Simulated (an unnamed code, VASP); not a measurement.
# ZrH2 in two plane-wave programs, part 2 of 2

One calculation is typed for both programs; each brings its own data sets. How far apart do they land? The cell is taken from a series of runs on this material, whose earlier steps may have relaxed, scaled, displaced or heated it; both programs get it as it stands.

VASP 6.6.1 and the unnamed code.

So far: The starting structure; VASP: zone-centre phonons, PBEsol.

### Step 3. The unnamed code: zone-centre phonons, PBEsol

Level of this step: the unnamed code beside VASP: Kohn-Sham DFT, plane waves, PBEsol (unnamed code).

Unnamed-code runs on norm-conserving files, of PseudoDojo where its log says so.

The same cell, functional, mesh and smearing now go to the unnamed code, which takes its cutoff from its data sets.

Input file input.yaml:

```yaml
crystal:
  lattice:
    - [0.0, 2.3817559003, 2.3817559003]
    - [2.3817559003, 0.0, 2.3817559003]
    - [2.3817559003, 2.3817559003, 0.0]
  atoms:
    - { symbol: Zr, position: [0.0, 0.0, 0.0] }
    - { symbol: H, position: [0.75, 0.75, 0.75] }
    - { symbol: H, position: [0.25, 0.25, 0.25] }
kpoints:
  mp_grid: { grid: [16, 16, 16] }
hamiltonian:
  xc: pbesol
  pseudopotentials: { kind: nc }
scf:
  occupations: { method: methfessel_paxton, width: 0.15 }
output:
  eigenvalues: true
phonons:
  method: dfpt
  qmesh: [4, 4, 4]
  temperatures: { t_max: 1000, t_step: 50 }
  qpath:
    path:
      - [[0.0, 0.0, 0.0], [0.5, 0.0, 0.5], [0.625, 0.25, 0.625]]
      - [[0.375, 0.375, 0.75], [0.0, 0.0, 0.0], [0.5, 0.5, 0.5], [0.5, 0.25, 0.75], [0.5, 0.0, 0.5]]
    npoints: 10
```

Run with:

```console
$ dft run input.yaml --threads 4 --pin off --max-ram 7168MiB --backend cpu --events-out ev --progress --plain --runs-dir out
```

Numbers of over 12 decimals in the logs are rounded to 6 here.

The log of the run:

```text
Warning: phonons: the dynamical matrix that this run interpolates holds no multipole term above the dipole-dipole one, and a site of this crystal is no centre of inversion, so its interpolated transverse optical and acoustic branches and sound speeds can stay off near Gamma, and the density of states and the thermodynamics with them. What a run solves at a wave vector of phonons.qpoints, Gamma apart, where the deck admits one, is free of this, and under fd what a larger phonons.supercell samples
Engine: dft, aarch64-unknown-linux-gnu
Pseudopotentials: kind: nc
Pseudopotential: Zr, nc, valence charge 12, recommended cutoff 897.975746 eV (normal), Zr.nc.paw (PseudoDojo's, or run here from an input of PseudoDojo's: the run reads no file of this project's for it)
Pseudopotential: H, nc, valence charge 1, recommended cutoff 979.609905 eV (normal), H.nc.paw (PseudoDojo's, or run here from an input of PseudoDojo's: the run reads no file of this project's for it)
Functional definition: PBEsol
  exchange = pbesol_x
  correlation = pbesol_c
Crystal: 3 atoms, lattice volume = 27.022 Å³
Basis set: ecut = 979.609905 eV, 1893 PW (Γ), exchange–correlation on 72×72×72 points (8 copies of the dense FFT grid, shifted against one another)
Bands: 11, of which v1, the nominal top of the filled ones, is band 7 counted from 1 (6 counted from 0)
Symmetry: 48 space group operations
k-points: 145 of 4096
Non-local potential: Zr, projectors of the file, l = 0: 2, l = 1: 2, l = 2: 2
Non-local potential: H, projectors of the file, l = 0: 2, l = 1: 1
Initial density: superposition of atomic densities (chi_scale 0.1, normalization cell, long waves kept (reshape's long-wave potential 0.00 eV rms))
Initial wavefunctions: pseudopotential atomic-orbital guess
Functional: x = pbesol(κ = 0.804, μ = 0.123457), c = pbesol(β = 0.046)
SCF iter   1: F=—  HF=-1410.594876 eV  |F-HF|=—  |Δ(HF+E_count)|=         —  Δρ=7.51e-2  dr2=1.46e0  ethr=3.10e-3  ⟨swp⟩=6.0  Hψ=10408  notcnv=0
preconditioner: auto → none  [metal: Δε(μ)=0.011 eV  Ē_g=8.561 eV  σ=0.150 eV  W_gap=0.06  n_scr=8 (ndim 8)  ℏωp=17.5 eV  f_vac=0.000  D(μ)=1.50/eV (n_scr^D=14)  sad-step TF]
SCF iter   2: F=—  HF=-1410.177044 eV  |F-HF|=—  |Δ(HF+E_count)|=   4.18e-1  S|Δr|=    0.00e0  Δρ=3.87e-2  dr2=4.12e-1  ethr=3.10e-3  ⟨swp⟩=2.2  Hψ=3378  notcnv=0
SCF iter   3: F=—  HF=-1410.013704 eV  |F-HF|=—  |Δ(HF+E_count)|=   1.63e-1  S|Δr|=    0.00e0  Δρ=3.23e-3  dr2=7.11e-4  ethr=2.95e-3  ⟨swp⟩=2.1  Hψ=2634  notcnv=0
SCF iter   4: F=—  HF=-1410.014169 eV  |F-HF|=—  |Δ(HF+E_count)|=   4.65e-4  S|Δr|=    0.00e0  Δρ=4.44e-4  dr2=2.58e-5  ethr=5.08e-6  ⟨swp⟩=2.2  Hψ=3750  notcnv=0
SCF iter   5: F=—  HF=-1410.014169 eV  |F-HF|=—  |Δ(HF+E_count)|=   5.19e-7  S|Δr|=    0.00e0  Δρ=1.04e-4  dr2=9.03e-7  ethr=1.85e-7  ⟨swp⟩=2.7  Hψ=2653  notcnv=0
SCF iter   6: F=—  HF=-1410.014170 eV  |F-HF|=—  |Δ(HF+E_count)|=   1.38e-6  S|Δr|=    0.00e0  Δρ=8.20e-6  dr2=1.59e-8  ethr=6.45e-9  ⟨swp⟩=2.1  Hψ=2495  notcnv=0
SCF iter   7: F=—  HF=-1410.014170 eV  |F-HF|=—  |Δ(HF+E_count)|=   3.80e-9  S|Δr|=    0.00e0  Δρ=1.15e-6  dr2=7.30e-11  ethr=1.14e-10  ⟨swp⟩=2.0  Hψ=2654  notcnv=0
SCF iter   8: F=-1410.014170 eV  HF=-1410.014170 eV  |F-HF|=4.55e-13  |Δ(HF+E_count)|=  7.50e-11  S|Δr|=    0.00e0  Δρ=1.54e-7  dr2=1.14e-12  ethr=1.00e-12  ⟨swp⟩=8.4  Hψ=10073  notcnv=0
SCF 1 converged in 8 iterations: F = -1410.014170 eV  dr2 = 1.14e-12
Initial density: read from a saved state, or passed on in memory by an earlier SCF of this step, an earlier step, the calling program or the single point that the run made first
iter 1 solved again at ethr=5.85e-8 eV; its pass at ethr=3.10e-3 eV (dr2=8.19e-6 eV) is discarded
SCF iter   1: F=—  HF=-1410.014171 eV  |F-HF|=—  |Δ(HF+E_count)|=         —  Δρ=2.34e-7  dr2=8.41e-12  ethr=5.85e-8  ⟨swp⟩=4.7  Hψ=16630  notcnv=0
eigensolver tolerance schedule: the retry pair's looser diagonalisation over-reported the residual by 973498.77 of it (diagonalisation noise at an unbounded share of the residual, at the tolerance the schedule requests for it); recorded, not acted on — ethr = c·dr2/N_el stays at c = 1.0e-1
preconditioner: auto → none  [metal: Δε(μ)=0.010 eV  Ē_g=7.897 eV  σ=0.150 eV  W_gap=0.06  n_scr=8 (ndim 8)  ℏωp=17.5 eV  f_vac=0.000  D(μ)=1.62/eV (n_scr^D=14)]
SCF iter   2: F=—  HF=-1410.014170 eV  |F-HF|=—  |Δ(HF+E_count)|=   5.65e-7  S|Δr|=    0.00e0  Δρ=1.36e-7  dr2=3.64e-12  ethr=1.00e-12  ⟨swp⟩=8.3  Hψ=8560  notcnv=0
SCF iter   3: F=-1410.014170 eV  HF=-1410.014170 eV  |F-HF|=2.27e-13  |Δ(HF+E_count)|=  4.55e-13  S|Δr|=    0.00e0  Δρ=8.65e-8  dr2=1.05e-12  ethr=1.00e-12  ⟨swp⟩=1.0  Hψ=3788  notcnv=0
SCF 2 converged in 3 iterations: F = -1410.014170 eV  dr2 = 1.05e-12
phonons: the bands overlap, so this run is a metal and interpolates without the dipole-dipole term. If the crystal is really an insulator or semiconductor, its LO-TO splitting is missing
NSCF: frozen V_eff on 145 k-points
WARN: eigensolver did not converge in 12 slots of this pass, the one above among them; of largest residual over every band (k=64): 1 band(s) unlocked (lowest unlocked band 10, counted from 0; max residual 1.46e-2 eV among the unlocked bands, 1.46e-2 eV over every band); of lowest unlocked band (k=30): band 10
NSCF: frozen V_eff on 349 k-points
[...]
NSCF: frozen V_eff on 2196 k-points
DFPT response loops at q = (0, 0, -0.5) (fractional): mixed as the last ones told, above
NSCF: frozen V_eff on 2320 k-points
DFPT response loops at q = (0, 0.25, 0.25) (fractional): mixed as the last ones told, above
NSCF: frozen V_eff on 8192 k-points
DFPT response loops at q = (0, 0.25, -0.5) (fractional): mixed as the last ones told, above
phonons.qmesh, q = [0.0000, 0.2500, -0.5000]: its response loops start from zero, take more passes and end by a threshold: the memory limit or budget leaves too little room for the subspace of the ground state's own states beside the solves, or none could be made (phonons.method)
NSCF: frozen V_eff on 4352 k-points
DFPT response loops at q = (0, 0.25, -0.25) (fractional): mixed as the last ones told, above
NSCF: frozen V_eff on 1242 k-points
DFPT response loops at q = (0, -0.5, -0.5) (fractional): mixed as the last ones told, above
NSCF: frozen V_eff on 2320 k-points
DFPT response loops at q = (0.25, -0.5, -0.25) (fractional): mixed as the last ones told, above
SCF converged after 8 iterations
Stability not checked: this state was not tested for a lower state beside it, because cold or Methfessel-Paxton smearing, or corrected tetrahedra, fill the levels in a way that the test cannot read (fill_not_monotonic; see scf.lower_state_search)
Free energy (F): -1410.014170 eV
Harris-Foulkes:  -1410.014170 eV  (|F-HF|=4.55e-13)
Internal energy: -1410.012470 eV  (E = F + TS)
E sigma→0 (E₀):  -1410.013745 eV
Entropy (-TS):   -0.001700 eV (-0.567 meV/atom)
Fermi energy:    13.179639 eV
Step filling:    the computed levels leave a gap of 0.0069 eV = 0.0 smearing widths at the electron count; against every level under it full and every level over it empty, smearing changes F+E_penalty+E_count by -0.672 meV and its σ→0 estimate by -0.247 meV
--- Per-component energies (eV) ---
  E_band       = -103.389200
  E_kinetic    = 424.818200
  E_local      = -801.923910  (includes V_loc(G=0)·N_el)
  E_nonlocal   = 137.617033
  E_hartree    = 194.172529
  E_xc         = -291.470814
  E_vxc        = -252.245576  (∫ρ·V_xc dr)
  E_ewald      = -1073.225508
  E_smearing   = -0.001700  (= −TS)
  E_closure    = -0.000000  (closes the sum)
  Σ components = -1410.014170   (vs F -1410.014170, Δ=0.00e0)
--- Band table (eV; the first three rows and the last of 145) ---
  k-point 0: bands = [... 3 lower, -13.6809, 3.4394, 11.9253, 12.8316, 12.8316, 12.8316, 15.5269, 15.5269]
  k-point 1: bands = [... 3 lower, -13.6844, 3.5412, 11.1373, 12.8856, 12.8856, 13.7449, 15.4725, 15.4725]
  k-point 2: bands = [... 3 lower, -13.6944, 3.8330, 10.1744, 13.0266, 13.0266, 15.0663, 15.3530, 15.3530]
  k-point 144: bands = [... 3 lower, -13.9311, 7.5040, 7.5040, 10.8502, 14.2805, 17.2055, 18.6382, 18.6382]
--- Phonons (Γ-DFPT): 2 representative perturbations + reference (Σ response iterations 6) ---
  ASR residual: 2.042e-4 → 0.000e0 eV/Å²; symmetrization residual: 6.934e-7 eV/Å²
  ASR residual per site (eV/Å²): 2.04e-4 2.16e-6 2.16e-6
  Γ frequencies (cm⁻¹): 0.00 0.00 0.00 1083.02 1083.02 1083.02 1228.79 1228.79 1228.79
--- Phonons (arbitrary-q DFPT): 8 irreducible q on the 4×4×4 mesh ---
  q = [0.0000, 0.0000, 0.0000] (star 1, of the zone-centre solve; hermiticity 1.63e-7, symmetrization 3.13e-15): -0.00 -0.00 0.00 1083.02 1083.02 1083.02 1228.79 1228.79 1228.79
  q = [0.0000, 0.0000, 0.2500] (star 8, 2 solved perturbations on 2176 of 4096 k-point pairs; hermiticity 4.73e-8, symmetrization 3.32e-14, the responses' own estimated error 7.8e-6 eV/Å²): 60.16 60.16 162.23 1095.02 1095.02 1166.60 1221.69 1234.28 1234.28
  q = [0.0000, 0.0000, -0.5000] (star 4, 2 solved perturbations on 1098 of 4096 k-point pairs; hermiticity 3.24e-8, symmetrization 1.43e-8, the responses' own estimated error 7.7e-6 eV/Å²): 129.20 129.20 253.97 1122.76 1122.76 1178.98 1238.15 1238.15 1239.25
  q = [0.0000, 0.2500, 0.2500] (star 6, 4 solved perturbations in 3616 linear systems a pass and spin channel, the states on 1160 of 4096 k-point pairs; hermiticity 4.45e-8, symmetrization 3.56e-14, the responses' own estimated error 8.0e-6 eV/Å²): 83.10 83.10 174.69 1104.64 1104.64 1173.86 1210.70 1250.30 1250.30
  q = [0.0000, 0.2500, -0.5000] (star 24, 4 solved perturbations in 12544 linear systems a pass and spin channel, the states on 4096 of 4096 k-point pairs; hermiticity 6.66e-8, symmetrization 4.81e-15): 147.55 155.50 233.78 1142.87 1149.19 1157.21 1216.70 1226.67 1274.54
  q = [0.0000, 0.2500, -0.2500] (star 12, 4 solved perturbations in 6672 linear systems a pass and spin channel, the states on 2176 of 4096 k-point pairs; hermiticity 4.07e-8, symmetrization 4.68e-14, the responses' own estimated error 8.9e-6 eV/Å²): 98.44 160.35 211.21 1128.02 1133.50 1173.91 1222.03 1223.30 1256.23
  q = [0.0000, -0.5000, -0.5000] (star 3, 4 solved perturbations in 1940 linear systems a pass and spin channel, the states on 621 of 4096 k-point pairs; hermiticity 1.55e-9, symmetrization 7.75e-10, the responses' own estimated error 8.8e-6 eV/Å²): 165.06 165.06 258.20 1130.93 1195.79 1195.79 1202.41 1202.41 1272.42
  q = [0.2500, -0.5000, -0.2500] (star 6, 4 solved perturbations in 3498 linear systems a pass and spin channel, the states on 1160 of 4096 k-point pairs; hermiticity 1.24e-8, symmetrization 5.42e-9, the responses' own estimated error 8.2e-6 eV/Å²): 152.85 211.28 211.28 1122.26 1168.70 1192.45 1205.24 1205.24 1298.67
  sum rule: each row above includes the acoustic sum rule's correction from the zone centre's row sums; it moved no ω² by more than (0.78 cm⁻¹)²
  mesh force constants: q→R imaginary residual 1.62e-18; ASR residual 2.042e-4 → 0.000e0 eV/Å²; symmetrization residual 1.599e-14 eV/Å²
  interpolated dispersion: 62 rows × 9 modes
  density of states and harmonic sums: on the 24×24×24 q-mesh, interpolated from the force constants of a 4×4×4 supercell (no non-analytic term)
  largest difference from the sums on the solved wave vectors: F 1.03e-2 eV, S 1.22e-5 and C_V 2.09e-6 eV/K
  zero-point energy: 0.471650 eV/cell   skipped modes (ω ≤ 0): 22, of them read as no rigid motion or as one in doubt: 19 (2.402e-2 modes/cell left out, lowest -17.95 cm⁻¹)   left out of the sums: 2.69e-3 of the cell's modes: C_V's classical limit lies that fraction below 3 k_B per atom; for a crystal, a wire or a layer, F and S can be off by more, and a phonons.interpolated_qmesh denser along its periods is the remedy for the sampling
```

Wall time 30 min (4 threads of Arm Neoverse N1, shared host).

### Step 4. Side by side

Known differences besides the potentials themselves: VASP's run holds the zone centre alone; the cutoff is 979.61 eV in the unnamed code and 500 eV in VASP. Total energies have different zeros and are not compared.

The two programs side by side:

```csv
quantity,unnamed code,VASP,difference
optical mode 1 to 3 (cm⁻¹),1083.0,1088.9,-0.54 %
optical mode 4 to 6 (cm⁻¹),1228.8,1234.0,-0.42 %
```

Modes are paired by rising frequency, not by their patterns, so a pair may set unlike modes beside each other; they are those without the splitting of longitudinal modes.

### Step 5. Results

```yaml
r_m_s_difference_of_the_optical_zone_centre_modes_each_program_s_sorted_by_frequency_zone_centre_phonons_pbesol: 5.5 cm⁻¹
difference_in_optical_mode_1_to_3_zone_centre_phonons_pbesol: -0.5 %
```

The r.m.s. difference of the optical zone-centre modes, each program's sorted by frequency is 5.5 cm⁻¹ (zone-centre phonons, PBEsol). Among the rows given in per cent, the largest difference of the zone-centre phonons, PBEsol pair is in optical mode 1 to 3, -0.5 %. Such differences can come from data sets, numerical settings and the points named under the comparisons, not from the functional's error against experiment.

[Lines on the potential files, build, host, timing and source positions are cut from VASP's logs without a mark.]

[Logs are printed without paths, hosts, clocks, repeated set-up lines and the standing remarks that a program may print on its own settings, such as how far it seeks lower states.]

[Hosts, paths, dates, database ids (printed as entryN), source tags and the programs' standing remarks are cut or masked in the printed files.]

[VASP runs that did not converge can be left out without a line of their own.]
